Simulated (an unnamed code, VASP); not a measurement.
## Cross-check of TiS2 between VASP and the unnamed code

One calculation is typed for both programs; each brings its own data sets. How far apart do they land? The cell is taken from a series of runs on this material, whose earlier steps may have relaxed, scaled, displaced or heated it; both programs get it as it stands.

Program: the unnamed code. Level of theory: plane waves, with VASP 6.6.1 beside it; PBE with D3(BJ). Results are calculated unless marked as measured.

**1. The starting structure**

The structure is trigonal, space group P-3m1 (No. 164). The conventional cell has a = 3.293 Å, b = 3.293 Å, c = 5.567 Å, α = 90.00°, β = 90.00°, γ = 120.00°. S has 3 Ti at 2.39 Å nearest. Nearest to Ti lie 6 S at 2.39 Å. Farther neighbours and most contacts between anions are not listed.

**2. VASP: zone-centre phonons, PBE with D3(BJ)**

Second derivatives magnify differences that forces hide, and they need a tight electronic threshold.

Lines of VASP's logs that name or quote its potential files are left out.

INCAR

```
SYSTEM = TiS2
PREC = Accurate
ENCUT = 500
EDIFF = 1E-08
NELM = 120
ISMEAR = 1
SIGMA = 0.2
LREAL = .FALSE.
ALGO = Normal
GGA = PE
IVDW = 12
NBANDS = 18
LASPH = .TRUE.
LORBIT = 11
LWAVE = .FALSE.
LCHARG = .FALSE.
ISIF = 2
IBRION = 6
NFREE = 2
POTIM = 0.015
NSW = 1
GGA_COMPAT = .FALSE.
KPAR = 2
```

POSCAR

```
TiS2
1.0
    3.2933469656      0.0000000000      0.0000000000
   -1.6466734828      2.8521221357      0.0000000000
    0.0000000000      0.0000000000      5.5667520839
S Ti
2 1
Direct
    0.3333333333      0.6666666667      0.2615056274
    0.6666666667      0.3333333333      0.7384943726
    0.0000000000      0.0000000000      0.0000000000
```

KPOINTS

```
Automatic mesh
0
Gamma
15 15 8
0 0 0
```

PAW data sets: S and Ti_sv (PBE family, release 64).

Started as:

```sh
$ mpirun -np 2 vasp_std
```

Numbers of over 12 decimals in the logs are rounded to 6 here.

Log:

```text
[banner, memory and clock lines left out]
running    2 mpi-ranks, on    1 nodes
 distrk:  each k-point on    1 cores,    2 groups
 distr:  one band on    1 cores,    1 groups

 POSCAR found type information on POSCAR S Ti
 POSCAR found :  2 types and       3 ions
 LDA part: xc-table for (Slater+PW92), standard interpolation
 POSCAR, INCAR and KPOINTS ok, starting setup
 FFT: planning ... GRIDC
 FFT: planning ... GRID_SOFT
 FFT: planning ... GRID
 WAVECAR not read
 entering main loop
       N       E                     dE             d eps       ncg     rms          rms(c)
DAV:   1     0.206090358711E+03    0.20609E+03   -0.11534E+04  6920   0.133E+03
DAV:   2    -0.216428172907E+01   -0.20825E+03   -0.20242E+03  7290   0.350E+02
DAV:   3    -0.224028859342E+02   -0.20239E+02   -0.19690E+02  9876   0.102E+02
DAV:   4    -0.231695349304E+02   -0.76665E+00   -0.76540E+00  8888   0.188E+01
DAV:   5    -0.231968987066E+02   -0.27364E-01   -0.27356E-01 10364   0.334E+00    0.154E+01
DAV:   6    -0.209006532520E+02    0.22962E+01   -0.29775E+01  8212   0.461E+01    0.108E+01
DAV:   7    -0.200508713534E+02    0.84978E+00   -0.15680E+01  8624   0.298E+01    0.623E+00
DAV:   8    -0.198604518481E+02    0.19042E+00   -0.27443E+00  8184   0.137E+01    0.260E+00
DAV:   9    -0.198113209570E+02    0.49131E-01   -0.37611E-01  8614   0.501E+00    0.692E-01
DAV:  10    -0.198117204644E+02   -0.39951E-03   -0.17724E-02  7882   0.111E+00    0.340E-01
DAV:  11    -0.198130099884E+02   -0.12895E-02   -0.83646E-03 10150   0.678E-01    0.331E-01
DAV:  12    -0.198117127088E+02    0.12973E-02   -0.48578E-03  9348   0.511E-01    0.858E-02
DAV:  13    -0.198117174056E+02   -0.46968E-05   -0.19991E-04  8086   0.110E-01    0.440E-02
DAV:  14    -0.198117052388E+02    0.12167E-04   -0.48011E-05  9048   0.436E-02    0.114E-02
DAV:  15    -0.198117050175E+02    0.22128E-06   -0.19558E-06  9172   0.102E-02    0.666E-03
DAV:  16    -0.198117046645E+02    0.35296E-06   -0.26365E-06  8768   0.104E-02    0.308E-03
DAV:  17    -0.198117047725E+02   -0.10793E-06   -0.18951E-07  7998   0.401E-03    0.167E-03
DAV:  18    -0.198117047623E+02    0.10165E-07   -0.29829E-08  6026   0.155E-03    0.153E-03
DAV:  19    -0.198117047839E+02   -0.21563E-07   -0.77079E-08  7206   0.211E-03    0.141E-04
DAV:  20    -0.198117047858E+02   -0.19086E-08   -0.22522E-09  4130   0.350E-04
   1 F= -.21081933E+02 E0= -.21082290E+02  d E =0.107199E-02
[... from here on, the cycles between the ionic steps are left out ...]
   2 F= -.21081439E+02 E0= -.21081793E+02  d E =0.106463E-02
   3 F= -.21081439E+02 E0= -.21081793E+02  d E =0.106464E-02
   4 F= -.21080694E+02 E0= -.21081035E+02  d E =0.102377E-02
   5 F= -.21080651E+02 E0= -.21081026E+02  d E =0.112488E-02
   6 F= -.21081544E+02 E0= -.21081892E+02  d E =0.104590E-02
   7 F= -.21081544E+02 E0= -.21081892E+02  d E =0.104589E-02
   8 F= -.21080138E+02 E0= -.21080491E+02  d E =0.105761E-02
 Finite differences progress:
  Degree of freedom:   4/  4
  Displacement:        1/  2
  Total:               7/  8
 bond charge predicted
       N       E                     dE             d eps       ncg     rms          rms(c)
DAV:   1    -0.197817196135E+02    0.28188E-01   -0.24987E+00  8836   0.369E+01    0.445E-01
DAV:   2    -0.198096327849E+02   -0.27913E-01   -0.30721E-01  6918   0.466E+00    0.217E-01
DAV:   3    -0.198099412628E+02   -0.30848E-03   -0.59821E-03  9040   0.696E-01    0.129E-01
DAV:   4    -0.198099213352E+02    0.19928E-04   -0.14185E-03  8860   0.305E-01    0.854E-02
DAV:   5    -0.198099027588E+02    0.18576E-04   -0.32860E-04  8906   0.151E-01    0.346E-02
DAV:   6    -0.198099074187E+02   -0.46598E-05   -0.19877E-05  8296   0.375E-02    0.235E-02
DAV:   7    -0.198099075970E+02   -0.17839E-06   -0.31665E-06  8222   0.136E-02    0.844E-03
DAV:   8    -0.198099076880E+02   -0.90989E-07   -0.11213E-06  8180   0.804E-03    0.191E-03
DAV:   9    -0.198099076666E+02    0.21400E-07   -0.18819E-07  7934   0.345E-03    0.210E-03
DAV:  10    -0.198099076642E+02    0.24734E-08   -0.10702E-08  4500   0.725E-04
   9 F= -.21080138E+02 E0= -.21080491E+02  d E =0.105761E-02
 Finite differences progress:
  Degree of freedom:   4/  4
  Displacement:        2/  2
  Total:               8/  8
```

Hardware: 2 MPI ranks of Intel Xeon Platinum 8559C (Emerald Rapids), shared host.

OUTCAR, selected parts (step 2):

```text
ion  position               nearest neighbor table
   1  0.333  0.667  0.262-   3 2.39   3 2.39   3 2.39
   2  0.667  0.333  0.738-   3 2.39   3 2.39   3 2.39
   3  0.000  0.000  0.000-   1 2.39   2 2.39   2 2.39   1 2.39   2 2.39   1 2.39

  LATTYP: Found a hexagonal cell.
 ALAT       =     3.2933469656
 C/A-ratio  =     1.6903023405

 Subroutine GETGRP returns: Found 12 space group operations
 (whereof 12 operations were pure point group operations)

The static configuration has the point symmetry D_3d.

 Found    192 irreducible k-points:

   k-points           NKPTS =    192   k-points in BZ     NKDIM =    192   number of bands    NBANDS=     18

   dimension x,y,z NGX =    24 NGY =   24 NGZ =   42
   dimension x,y,z NGXF=    48 NGYF=   48 NGZF=   84

   ENCUT  =  500.0 eV  36.75 Ry    6.06 a.u.   6.00  6.00 10.15*2*pi/ulx,y,z

   NELECT =      24.0000    total number of electrons

 k-points in reciprocal lattice and weights: Automatic mesh
   0.00000000  0.00000000  0.00000000       0.001
   0.06666667  0.00000000  0.00000000       0.003
   0.13333333  0.00000000  0.00000000       0.003
   0.20000000  0.00000000  0.00000000       0.003
   0.26666667  0.00000000  0.00000000       0.003
   0.33333333  0.00000000  0.00000000       0.003
   0.40000000  0.00000000  0.00000000       0.003
   0.46666667  0.00000000  0.00000000       0.003
   0.06666667  0.06666667  0.00000000       0.003
[...]
0.33333333  0.26666667  0.50000000       0.007
   0.33333333  0.33333333  0.50000000       0.001

 Edisp (eV)   -1.27023

 average (electrostatic) potential at core
       1 -84.7507       2 -84.7987       3 -74.9922

 E-fermi :   6.4740

 k-point     1 :       0.0000    0.0000    0.0000
  band No.  band energies     occupation
    ...
      5      -7.6860      2.00000
      6      -5.7817      2.00000
      7       0.6185      2.00000
      8       3.8791      2.00000
      9       3.8791      2.00000
     10       6.5709      0.27692
     11       6.8442     -0.02510
     12       6.8442     -0.02510
     13       7.1465     -0.00002
     14       7.1465     -0.00002
    ...

 k-point     2 :       0.0667    0.0000    0.0000
  band No.  band energies     occupation
    ...
      7       0.6916      2.00000
      8       3.7529      2.00000
      9       3.8978      2.00000
     10       6.2458      2.06848
     11       6.4762      0.98095
     12       6.5626      0.32539
     13       7.2081     -0.00000
     14       7.4838     -0.00000
     15       7.5159     -0.00000
     16       9.9677     -0.00000
    ...

 k-point     3 :       0.1333    0.0000    0.0000
  band No.  band energies     occupation
    ...
      8       3.4439      2.00000
      9       3.9456      2.00000
     10       5.2850      2.00000
     11       6.0151      2.00553
     12       6.4218      1.42560
     13       7.1286     -0.00004
     14       7.8004     -0.00000
     15       7.8435     -0.00000
     16       9.8953     -0.00000
     17      10.0544     -0.00000
    ...

 Edisp (eV)   -1.27023

  Total       1.14886     1.14886    -0.00073     0.00000     0.00000     0.00000
  in kB      35.20224    35.20224    -0.02233     0.00000     0.00000     0.00000
  external pressure =       23.46 kB  Pullay stress =        0.00 kB

  energy-cutoff  :      500.00
  volume of cell :       52.29
      direct lattice vectors                 reciprocal lattice vectors
     3.293346966  0.000000000  0.000000000     0.303642468  0.175308061  0.000000000
    -1.646673483  2.852122136  0.000000000     0.000000000  0.350616121  0.000000000
     0.000000000  0.000000000  5.566752084     0.000000000  0.000000000  0.179637962

 POSITION                                       TOTAL-FORCE (eV/Angst)
 -----------------------------------------------------------------------------------
     -0.00000      1.90141      1.45574        -0.000000      0.000000     -0.117347
      1.64667      0.95071      4.11102        -0.000000     -0.000000     -0.122117
      0.00000      0.00000     -0.01500         0.000000      0.000000      0.239463
 -----------------------------------------------------------------------------------
    total drift:                                0.000001     -0.000000      0.000132

  FREE ENERGIE OF THE ION-ELECTRON SYSTEM (eV)
  ---------------------------------------------------
  free  energy   TOTEN  =       -21.0801380120 eV

  energy  without entropy=      -21.0811956228  energy(sigma->0) =      -21.08049055

 Eigenvectors and eigenvalues of the dynamical matrix
 ----------------------------------------------------

   1 f  =   11.930373 THz    74.960742 2PiTHz  397.954396 cm-1    49.340035 meV
             X         Y         Z           dx          dy          dz
     -0.000000  1.901415  1.455737    -0.000000    0.000000   -0.462338
      1.646673  0.950707  4.111015    -0.000000    0.000000   -0.462338
      0.000000  0.000000  0.000000     0.000000   -0.000000    0.756629

   2 f  =   10.472021 THz    65.797650 2PiTHz  349.309026 cm-1    43.308780 meV
             X         Y         Z           dx          dy          dz
     -0.000000  1.901415  1.455737     0.000000    0.000000    0.707107
      1.646673  0.950707  4.111015    -0.000000   -0.000000   -0.707107
      0.000000  0.000000  0.000000    -0.000000   -0.000000   -0.000000

   3 f  =    7.328422 THz    46.045833 2PiTHz  244.449844 cm-1    30.307904 meV
             X         Y         Z           dx          dy          dz
     -0.000000  1.901415  1.455737    -0.000010   -0.707107    0.000000
      1.646673  0.950707  4.111015     0.000010    0.707107   -0.000000
      0.000000  0.000000  0.000000     0.000000    0.000000    0.000000

   4 f  =    7.328422 THz    46.045833 2PiTHz  244.449844 cm-1    30.307904 meV
             X         Y         Z           dx          dy          dz
     -0.000000  1.901415  1.455737     0.707107   -0.000010   -0.000000
      1.646673  0.950707  4.111015    -0.707107    0.000010    0.000000
      0.000000  0.000000  0.000000     0.000000    0.000000    0.000000

   5 f  =    5.545836 THz    34.845515 2PiTHz  184.989178 cm-1    22.935725 meV
             X         Y         Z           dx          dy          dz
     -0.000000  1.901415  1.455737    -0.000004    0.461503   -0.000000
      1.646673  0.950707  4.111015    -0.000004    0.461503   -0.000000
      0.000000  0.000000  0.000000     0.000006   -0.757648   -0.000000

   6 f  =    5.545836 THz    34.845515 2PiTHz  184.989178 cm-1    22.935725 meV
             X         Y         Z           dx          dy          dz
     -0.000000  1.901415  1.455737     0.461503    0.000004   -0.000000
      1.646673  0.950707  4.111015     0.461503    0.000004    0.000000
      0.000000  0.000000  0.000000    -0.757648   -0.000006   -0.000000

   7 f/i=    0.000698 THz     0.004388 2PiTHz    0.023294 cm-1     0.002888 meV
             X         Y         Z           dx          dy          dz
     -0.000000  1.901415  1.455737    -0.000000    0.000000    0.535018
      1.646673  0.950707  4.111015    -0.000000    0.000000    0.535018
      0.000000  0.000000  0.000000    -0.000000    0.000000    0.653844

   8 f/i=    0.008320 THz     0.052274 2PiTHz    0.277516 cm-1     0.034408 meV
             X         Y         Z           dx          dy          dz
     -0.000000  1.901415  1.455737    -0.483860   -0.229987    0.000000
      1.646673  0.950707  4.111015    -0.483860   -0.229987    0.000000
      0.000000  0.000000  0.000000    -0.589464   -0.280183    0.000000

   9 f/i=    0.008320 THz     0.052274 2PiTHz    0.277516 cm-1     0.034408 meV
             X         Y         Z           dx          dy          dz
     -0.000000  1.901415  1.455737     0.229987   -0.483860    0.000000
      1.646673  0.950707  4.111015     0.229987   -0.483860    0.000000
      0.000000  0.000000  0.000000     0.280183   -0.589464    0.000000

 ELASTIC MODULI CONTR FROM IONIC RELAXATION (kBar)
 Direction    XX          YY          ZZ          XY          YZ          ZX
 --------------------------------------------------------------------------------
 XX        -424.4735   -288.4535   -680.1789     -0.0000    225.6120      0.0000
 YY        -288.4535   -424.4735   -680.1789      0.0000   -225.6120     -0.0000
 ZZ        -680.1789   -680.1789  -1297.8699     -0.0000     -0.0000      0.0000
 XY          -0.0000      0.0000     -0.0000    -68.0100      0.0000    225.6119
 YZ         225.6120   -225.6120     -0.0000      0.0000   -748.4307     -0.0000
 ZX           0.0000     -0.0000      0.0000    225.6119     -0.0000   -748.4299
 --------------------------------------------------------------------------------

 total charge
# of ion       s       p       d       tot
------------------------------------------
    1        1.361   2.378   0.000   3.739
    2        1.361   2.378   0.000   3.739
    3        2.195   6.211   1.865  10.271
--------------------------------------------------
tot          4.916  10.968   1.865  17.749

[... 3 further parts left out ...]
```

This run has no spin polarisation, so a moment on Ti, if there is one, isn't seen.

Levels, forces or a CONTCAR printed for this step are those of its last displaced cell, not of the structure at rest.

(Continued in part 2 of 2.)

[Lines on the potential files, build, host, timing and source positions are cut from VASP's logs without a mark.]

[Logs are printed without paths, hosts, clocks, repeated set-up lines and the standing remarks that a program may print on its own settings, such as how far it seeks lower states.]

[Hosts, paths, dates, database ids (printed as entryN), source tags and the programs' standing remarks are cut or masked in the printed files.]

[VASP runs that did not converge can be left out without a line of their own.]
